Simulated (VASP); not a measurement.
# Os4Ru3 in VASP: settings compared, part 2 of 2

VASP 6.6.1. The steps go on from the part before.

## Step 3: Work function, PBE

The input, INCAR:

```
ALGO = Fast
DIPOL = 0.5 0.5 0.500
EDIFF = 1E-6
ENCUT = 520
GGA = PE
IDIPOL = 3
ISIF = 2
ISMEAR = -1
LASPH = True
LCHARG = True
LDIPOL = True
LELF = True
LREAL = False
LVACPOTAV = True
LVHAR = True
LWAVE = False
NELM = 60
PREC = Accurate
SIGMA = 0.05
```

The input, KPOINTS:

```
k-points
0
Gamma
  8 8 1
```

The input, POSCAR:

```
Os4Ru3
1.0
    2.7270104592      0.0000000000      0.0000000000
   -1.3635052296      2.3616603341      0.0000000000
    0.0000000000      0.0000000000     27.9009601800
Os Ru
4 3
Direct
    0.6666666700      0.3333333400      0.2688079533
    0.6666666700      0.3333333400      0.4229359844
    0.6666666700      0.3333333400      0.5770640156
    0.6666666700      0.3333333400      0.7311920467
    0.3333333300      0.6666666600      0.3458719688
    0.3333333300      0.6666666600      0.5000000000
    0.3333333300      0.6666666600      0.6541280312
```

Potentials or basis: VASP PAW PBE potentials, release 64 (Os, Ru_pv).

Command:

```
$ cat potpaw_PBE.64/Os/POTCAR potpaw_PBE.64/Ru_pv/POTCAR > POTCAR
$ mpirun -np 1 vasp_std > vasp.out
```

OUTCAR:

```text
EDIFF = 1E-6
   ENCUT = 520
   GGA = PE
   ISIF = 2
   ISMEAR = -1
   LASPH = True
   LREAL = False
   NELM = 60
   PREC = Accurate

 ion  position               nearest neighbor table
   1  0.667  0.333  0.269-   5 2.66   5 2.66   5 2.66
   2  0.667  0.333  0.423-   5 2.66   6 2.66   5 2.66   6 2.66   5 2.66   6 2.66
   3  0.667  0.333  0.577-   6 2.66   7 2.66   6 2.66   7 2.66   6 2.66   7 2.66
   4  0.667  0.333  0.731-   7 2.66   7 2.66   7 2.66
   5  0.333  0.667  0.346-   1 2.66   1 2.66   2 2.66   2 2.66   1 2.66   2 2.66
   6  0.333  0.667  0.500-   2 2.66   3 2.66   2 2.66   3 2.66   2 2.66   3 2.66
   7  0.333  0.667  0.654-   4 2.66   4 2.66   3 2.66   3 2.66   4 2.66   3 2.66

  LATTYP: Found a hexagonal cell.
 ALAT       =     2.7270104592
 C/A-ratio  =    10.2313359620

  Lattice vectors:

 A1 = (   2.7270104592,   0.0000000000,   0.0000000000)
 A2 = (  -1.3635052296,   2.3616603341,   0.0000000000)
 A3 = (   0.0000000000,   0.0000000000,  27.9009601800)

Analysis of symmetry for initial positions (statically):
=====================================================================
 Subroutine PRICEL returns:
 Original cell was already a primitive cell.

 Routine SETGRP: Setting up the symmetry group for a
 hexagonal supercell.

 Subroutine GETGRP returns: Found 12 space group operations
 (whereof 12 operations were pure point group operations)
 out of a pool of 24 trial point group operations.

The static configuration has the point symmetry D_3h.

Analysis of symmetry for dynamics (positions and initial velocities):
=====================================================================
 Subroutine PRICEL returns:
 Original cell was already a primitive cell.

 Routine SETGRP: Setting up the symmetry group for a
 hexagonal supercell.

 Subroutine GETGRP returns: Found 12 space group operations
 (whereof 12 operations were pure point group operations)
 out of a pool of 24 trial point group operations.

The dynamic configuration has the point symmetry D_3h.

 Subroutine INISYM returns: Found 12 space group operations
 (whereof 12 operations are pure point group operations),
 and found     1 'primitive' translations

----------------------------------------------------------------------------------------

                                     Primitive cell

  volume of cell :     179.6898

  direct lattice vectors                    reciprocal lattice vectors
     2.727010459  0.000000000  0.000000000     0.366701931  0.211715458  0.000000000
    -1.363505230  2.361660334  0.000000000     0.000000000  0.423430917  0.000000000
     0.000000000  0.000000000 27.900960180     0.000000000  0.000000000  0.035841060

  length of vectors
     2.727010459  2.727010459 27.900960180     0.423430917  0.423430917  0.035841060

  position of ions in fractional coordinates (direct lattice)
     0.666666670  0.333333340  0.268807953
     0.666666670  0.333333340  0.422935984
     0.666666670  0.333333340  0.577064016
[... 45 lines left out ...]
  0.250000  0.000000  0.000000      6.000000
  0.375000  0.000000  0.000000      6.000000
  0.500000  0.000000  0.000000      3.000000
  0.125000  0.125000  0.000000      6.000000
  0.250000  0.125000  0.000000     12.000000
  0.375000  0.125000  0.000000     12.000000
  0.250000  0.250000  0.000000      6.000000
  0.375000  0.250000  0.000000      6.000000
   k-points           NKPTS =     10   k-points in BZ     NKDIM =     10   number of bands    NBANDS=     44
   number of dos      NEDOS =    301   number of ions     NIONS =      7
   total plane-waves  NPLWV =  84000
   dimension x,y,z NGX =    20 NGY =   20 NGZ =  210
   dimension x,y,z NGXF=    40 NGYF=   40 NGZF=  420
   ions per type =               4   3
   NGX,Y,Z   is equivalent  to a cutoff of  12.19, 12.19, 12.51 a.u.
   NGXF,Y,Z  is equivalent  to a cutoff of  24.39, 24.39, 25.03 a.u.
 SYSTEM =  unknown system
   PREC   = accura    normal or accurate (medium, high low for compatibility)
   ISTART =      0    job   : 0-new  1-cont  2-samecut
   ICHARG =      2    charge: 1-file 2-atom 10-const
   ISPIN  =      1    spin polarized calculation?
   LNONCOLLINEAR =      F non collinear calculations
   LSORBIT =      F    spin-orbit coupling
   LASPH  =      T    aspherical Exc in radial PAW
   ENCUT  =  520.0 eV  38.22 Ry    6.18 a.u.   5.07  5.07 51.88*2*pi/ulx,y,z
   NELM   =     60;   NELMIN=  2; NELMDL= -5     # of ELM steps
   EDIFF  = 0.1E-05   stopping-criterion for ELM
   LREAL  =      F    real-space projection
   EDIFFG = 0.1E-04   stopping-criterion for IOM
   NSW    =      0    number of steps for IOM
   IBRION =     -1    ionic relax: 0-MD 1-quasi-New 2-CG
   NFREE  =      0    steps in history (QN), initial steepest desc. (CG)
   ISIF   =      2    stress and relaxation
   ISYM   =      2    0-nonsym 1-usesym 2-fastsym
   POTIM  = 0.5000    time-step for ionic-motion
   TEBEG  =    0.0;   TEEND  =   0.0 temperature during run
   PSTRESS=    0.0 pullay stress
   NELECT =      74.0000    total number of electrons
   NUPDOWN=      -1.0000    fix difference up-down
   EMIN   =  10.00;   EMAX   =-10.00  energy-range for DOS
   EFERMI =   0.00;   METHOD = LEGACY
   ISMEAR =    -1;   SIGMA  =   0.05  broadening in eV -4-tet -1-fermi 0-gaus
   EFERMI_NEDOS =   21; number of points for ismear=-14 and -15
   IALGO  =     68    algorithm
   IMIX   =      4    mixing-type and parameters
     AMIX     =   0.40;   BMIX     =  1.00
     AMIX_MAG =   1.60;   BMIX_MAG =  1.00
  volume/ion in A,a.u.               =      25.67       173.23
  Fermi-wavevector in a.u.,A,eV,Ry     =   1.217992  2.301670 20.184289  1.483503
  Thomas-Fermi vector in A             =   2.353293
   LORBIT       =      0    0 simple, 1 ext, 2 COOP (PROOUT), +10 PAW based schemes
   GGA     = PE    functional components
   LHFCALC =     F    Hartree Fock is set to
   AEXX    =    0.0000 exact exchange contribution
   IVDW    =     0    specifies the selected vdW correction
   LEPSILON=     F    determine dielectric tensor
   LRPA    =     F    only Hartree local field effects (RPA)
 non-spin polarized calculation
 RMM-DIIS sequential band-by-band and
  energy-cutoff  :      520.00
  volume of cell :      179.69
 maximum number of plane-waves:      4877
   NGX = 11   NGY = 11   NGZ =103

 number of electron      74.0000006 magnetization

 dipolmoment           0.000000      0.000000      0.000000 electrons x Angstroem

 Free energy of the ion-electron system (eV)
  ---------------------------------------------------
  ext. energy  EPLUGINS =         0.00000000
  ---------------------------------------------------
  free energy    TOTEN  =       -70.36522613 eV

  energy without entropy =      -70.30194751  energy(sigma->0) =      -70.33358682

 E-fermi :   3.3467     XC(G=0):  -8.3515

 val. band max:        3.3442143911   @ k =   0.3750   0.1250   0.0000
 cond. band min:       3.3532866814   @ k =   0.1250   0.0000   0.0000
 fundamental gap:      0.0090722902
 Fermi energy:         3.3466560893

 k-point     1 :       0.0000    0.0000    0.0000
  band No.  band energies     occupation
      1     -39.9326      2.00000
      2     -39.9316      2.00000
      3     -39.8467      2.00000
      4     -39.4743      2.00000
      5     -39.4743      2.00000
      6     -39.4743      2.00000
[... 459 lines left out ...]
     43       5.0580      0.00000
     44       5.1400      0.00000

------------------------ aborting loop because EDIFF is reached ----------------------------------------

  FORCE on cell =-STRESS in cart. coord.  units (eV):
  Direction    XX          YY          ZZ          XY          YZ          ZX
  --------------------------------------------------------------------------------------
  -------------------------------------------------------------------------------------
  Total       -2.7833879     -2.7833879     -0.7254030     -0.0000000     -0.0000000     -0.0000000
  in kB      -24.8176654    -24.8176654     -6.4679482     -0.0000000     -0.0000000     -0.0000000
  external PRESSURE =     -18.7010930 kB  Pullay stress =       0.0000000 kB

 VOLUME and BASIS-vectors are now :
 -----------------------------------------------------------------------------
  energy-cutoff  :      520.00
  volume of cell :      179.69
      direct lattice vectors                 reciprocal lattice vectors
     2.727010459  0.000000000  0.000000000     0.366701931  0.211715458  0.000000000
    -1.363505230  2.361660334  0.000000000     0.000000000  0.423430917  0.000000000
     0.000000000  0.000000000 27.900960180     0.000000000  0.000000000  0.035841060

 POSITION                                       TOTAL-FORCE (eV/Angst)
 -----------------------------------------------------------------------------------
      1.36351      0.78722      7.50000        -0.000000      0.000000      0.638196
      1.36351      0.78722     11.80032        -0.000000      0.000000     -0.151510
      1.36351      0.78722     16.10064        -0.000000      0.000000      0.151510
      1.36351      0.78722     20.40096        -0.000000      0.000000     -0.638196
      0.00000      1.57444      9.65016        -0.000000      0.000000     -0.807898
      0.00000      1.57444     13.95048         0.000000     -0.000000      0.000000
      0.00000      1.57444     18.25080        -0.000000      0.000000      0.807898
 -----------------------------------------------------------------------------------
    total drift:                               -0.000000      0.000041     -0.000000

  FREE ENERGIE OF THE ION-ELECTRON SYSTEM (eV)
  ---------------------------------------------------
  free  energy   TOTEN  =       -70.3652261254 eV

  energy  without entropy=      -70.3019475097  energy(sigma->0) =      -70.33358682

 vacuum level on the upper side and lower side of the slab         8.755         8.755
```

Run time: 2 min. Hardware: 1 thread of AMD EPYC 9R45 (Zen 5), shared host; peak memory 0.28 GiB.

Results:

```yaml
Free_energy: -70.3652 eV
Largest_force: 0.808 eV/Å
Band_gap_on_the_k_mesh: none (metal or under the smearing width)
Work_function_of_the_upper_face: 5.41 eV
Work_function_of_the_lower_face: 5.41 eV
```

Forces in eV/Å, atoms in the order of the input:
```
Os   0.000  0.000  0.638
Os   0.000  0.000 -0.152
Os   0.000  0.000  0.152
Os   0.000  0.000 -0.638
Ru   0.000  0.000 -0.808
Ru   0.000  0.000  0.000
Ru   0.000  0.000  0.808
```

## Step 4: Work function, PBEsol

INCAR, as its differences from that of step 3:

```diff
@@ -4,3 +4,3 @@
 ENCUT = 520
-GGA = PE
+GGA = PS
 IDIPOL = 3
```

KPOINTS is that of step 3.

POSCAR is that of step 3.

Potentials or basis: VASP PAW PBE potentials, release 64 (Os, Ru_pv).

Command:

```
$ cat potpaw_PBE.64/Os/POTCAR potpaw_PBE.64/Ru_pv/POTCAR > POTCAR
$ mpirun -np 1 vasp_std > vasp.out
```

OUTCAR:

```text
EDIFF = 1E-6
   ENCUT = 520
   GGA = PS
   ISIF = 2
   ISMEAR = -1
   LASPH = True
   LREAL = False
   NELM = 60
   PREC = Accurate

 ion  position               nearest neighbor table
   1  0.667  0.333  0.269-   5 2.66   5 2.66   5 2.66
   2  0.667  0.333  0.423-   5 2.66   6 2.66   5 2.66   6 2.66   5 2.66   6 2.66
   3  0.667  0.333  0.577-   6 2.66   7 2.66   6 2.66   7 2.66   6 2.66   7 2.66
   4  0.667  0.333  0.731-   7 2.66   7 2.66   7 2.66
   5  0.333  0.667  0.346-   1 2.66   1 2.66   2 2.66   2 2.66   1 2.66   2 2.66
   6  0.333  0.667  0.500-   2 2.66   3 2.66   2 2.66   3 2.66   2 2.66   3 2.66
   7  0.333  0.667  0.654-   4 2.66   4 2.66   3 2.66   3 2.66   4 2.66   3 2.66

  LATTYP: Found a hexagonal cell.
 ALAT       =     2.7270104592
 C/A-ratio  =    10.2313359620

  Lattice vectors:

 A1 = (   2.7270104592,   0.0000000000,   0.0000000000)
 A2 = (  -1.3635052296,   2.3616603341,   0.0000000000)
 A3 = (   0.0000000000,   0.0000000000,  27.9009601800)

Analysis of symmetry for initial positions (statically):
=====================================================================
 Subroutine PRICEL returns:
 Original cell was already a primitive cell.

 Routine SETGRP: Setting up the symmetry group for a
 hexagonal supercell.

 Subroutine GETGRP returns: Found 12 space group operations
 (whereof 12 operations were pure point group operations)
 out of a pool of 24 trial point group operations.

The static configuration has the point symmetry D_3h.

Analysis of symmetry for dynamics (positions and initial velocities):
=====================================================================
 Subroutine PRICEL returns:
 Original cell was already a primitive cell.

 Routine SETGRP: Setting up the symmetry group for a
 hexagonal supercell.

 Subroutine GETGRP returns: Found 12 space group operations
[... 123 lines left out ...]
   GGA     = PS    functional components
   LHFCALC =     F    Hartree Fock is set to
   AEXX    =    0.0000 exact exchange contribution
   IVDW    =     0    specifies the selected vdW correction
   LEPSILON=     F    determine dielectric tensor
   LRPA    =     F    only Hartree local field effects (RPA)
 non-spin polarized calculation
 RMM-DIIS sequential band-by-band and
  energy-cutoff  :      520.00
  volume of cell :      179.69
 maximum number of plane-waves:      4877
   NGX = 11   NGY = 11   NGZ =103

 number of electron      74.0000006 magnetization

 dipolmoment           0.000000      0.000000      0.000000 electrons x Angstroem

 Free energy of the ion-electron system (eV)
  ---------------------------------------------------
  ext. energy  EPLUGINS =         0.00000000
  ---------------------------------------------------
  free energy    TOTEN  =       -76.73483194 eV

  energy without entropy =      -76.67193405  energy(sigma->0) =      -76.70338299

 E-fermi :   3.2055     XC(G=0):  -8.4097

 val. band max:        3.2032007317   @ k =   0.3750   0.1250   0.0000
 cond. band min:       3.2160300032   @ k =   0.1250   0.0000   0.0000
 fundamental gap:      0.0128292714
 Fermi energy:         3.2054973481

 k-point     1 :       0.0000    0.0000    0.0000
  band No.  band energies     occupation
      1     -40.0216      2.00000
      2     -40.0206      2.00000
      3     -39.9378      2.00000
      4     -39.5592      2.00000
      5     -39.5592      2.00000
      6     -39.5592      2.00000
[... 459 lines left out ...]
     43       4.9253      0.00000
     44       5.0078      0.00000

------------------------ aborting loop because EDIFF is reached ----------------------------------------

  FORCE on cell =-STRESS in cart. coord.  units (eV):
  Direction    XX          YY          ZZ          XY          YZ          ZX
  --------------------------------------------------------------------------------------
  -------------------------------------------------------------------------------------
  Total       -9.3104375     -9.3104375     -6.5355132      0.0000000      0.0000000      0.0000000
  in kB      -83.0151358    -83.0151358    -58.2729343      0.0000000      0.0000000      0.0000000
  external PRESSURE =     -74.7677353 kB  Pullay stress =       0.0000000 kB

 VOLUME and BASIS-vectors are now :
 -----------------------------------------------------------------------------
  energy-cutoff  :      520.00
  volume of cell :      179.69
      direct lattice vectors                 reciprocal lattice vectors
     2.727010459  0.000000000  0.000000000     0.366701931  0.211715458  0.000000000
    -1.363505230  2.361660334  0.000000000     0.000000000  0.423430917  0.000000000
     0.000000000  0.000000000 27.900960180     0.000000000  0.000000000  0.035841060

 POSITION                                       TOTAL-FORCE (eV/Angst)
 -----------------------------------------------------------------------------------
      1.36351      0.78722      7.50000         0.000000     -0.000000      1.089471
      1.36351      0.78722     11.80032         0.000000     -0.000000     -0.153063
      1.36351      0.78722     16.10064         0.000000     -0.000000      0.153063
      1.36351      0.78722     20.40096         0.000000     -0.000000     -1.089471
      0.00000      1.57444      9.65016        -0.000000      0.000000     -0.808312
      0.00000      1.57444     13.95048        -0.000000     -0.000000      0.000000
      0.00000      1.57444     18.25080        -0.000000      0.000000      0.808312
 -----------------------------------------------------------------------------------
    total drift:                               -0.000000      0.000041     -0.000000

  FREE ENERGIE OF THE ION-ELECTRON SYSTEM (eV)
  ---------------------------------------------------
  free  energy   TOTEN  =       -76.7348319351 eV

  energy  without entropy=      -76.6719340460  energy(sigma->0) =      -76.70338299

 vacuum level on the upper side and lower side of the slab         8.740         8.740
```

OSZICAR:

```text
N       E                     dE             d eps       ncg     rms          rms(c)
DAV:   1     0.710091307144E+03    0.71009E+03   -0.41471E+04  1064   0.159E+03
DAV:   2    -0.321530138486E+02   -0.74224E+03   -0.71872E+03   944   0.520E+02
DAV:   3    -0.796730336836E+02   -0.47520E+02   -0.44909E+02  1200   0.108E+02
DAV:   4    -0.824134369566E+02   -0.27404E+01   -0.26449E+01  1148   0.217E+01
[... 25 lines left out ...]
RMM:  30    -0.767348243015E+02   -0.32620E-05   -0.15870E-05   523   0.301E-03    0.225E-03
RMM:  31    -0.767348283365E+02   -0.40351E-05   -0.16976E-05   546   0.281E-03    0.144E-03
RMM:  32    -0.767348302926E+02   -0.19561E-05   -0.77795E-06   420   0.212E-03    0.104E-03
RMM:  33    -0.767348314446E+02   -0.11520E-05   -0.85726E-06   318   0.171E-03    0.802E-04
RMM:  34    -0.767348319351E+02   -0.49055E-06   -0.40568E-06   270   0.152E-03
   1 F= -.76734832E+02 E0= -.76703383E+02  d E =-.628979E-01
```

stdout:

```text
POSCAR found type information on POSCAR OsRu
 POSCAR found :  2 types and       7 ions
 scaLAPACK will be used
 -----------------------------------------------------------------------------
[... 23 lines left out ...]
|     Did not find any points to average over, which means that no vacuum     |
|     field-free region was found. Please increase the size of  your cell     |
|     in the dimension of the dipole correction to obtain accurate            |
|     workfunction values.                                                    |
|                                                                             |
 -----------------------------------------------------------------------------
```

It took 1.9 min on 1 thread of AMD EPYC 9R45 (Zen 5), shared host; peak memory 0.28 GiB.

Results:

```yaml
Free_energy: -76.7348 eV
Largest_force: 1.089 eV/Å
Band_gap_on_the_k_mesh: none (metal or under the smearing width)
Work_function_of_the_upper_face: 5.53 eV
Work_function_of_the_lower_face: 5.53 eV
```

Forces on the atoms (eV/Å):
```
Os   0.000  0.000  1.089
Os   0.000  0.000 -0.153
Os   0.000  0.000  0.153
Os   0.000  0.000 -1.089
Ru   0.000  0.000 -0.808
Ru   0.000  0.000  0.000
Ru   0.000  0.000  0.808
```

Caveat: the PAW data sets were made with another functional, which shifts forces and pressure a little. Spin-orbit coupling is left out, which matters for the levels of Os.

## Step 5: Overview

| level | potentials or basis | gap on the mesh (eV) | largest force (eV/Å) | work function (eV) |
| --- | --- | --- | --- | --- |
| LDA | VASP PAW LDA potentials, release 64 (Os, Ru_pv) | none | 1.32 | 5.75 |
| PBE | VASP PAW PBE potentials, release 64 (Os, Ru_pv) | none | 0.81 | 5.41 |
| PBEsol | VASP PAW PBE potentials, release 64 (Os, Ru_pv) | none | 1.09 | 5.53 |

Alike in all rows: task work function; no spin polarisation; cell as given; k mesh 8 × 8 × 1; cutoff (eV) 520; smearing fermi-dirac 0.05 eV.

Caveats: the PAW data sets were made with another functional, which shifts forces and pressure a little (some runs).

Total energies depend on the potentials used, so only differences within one code and one set of settings carry meaning.
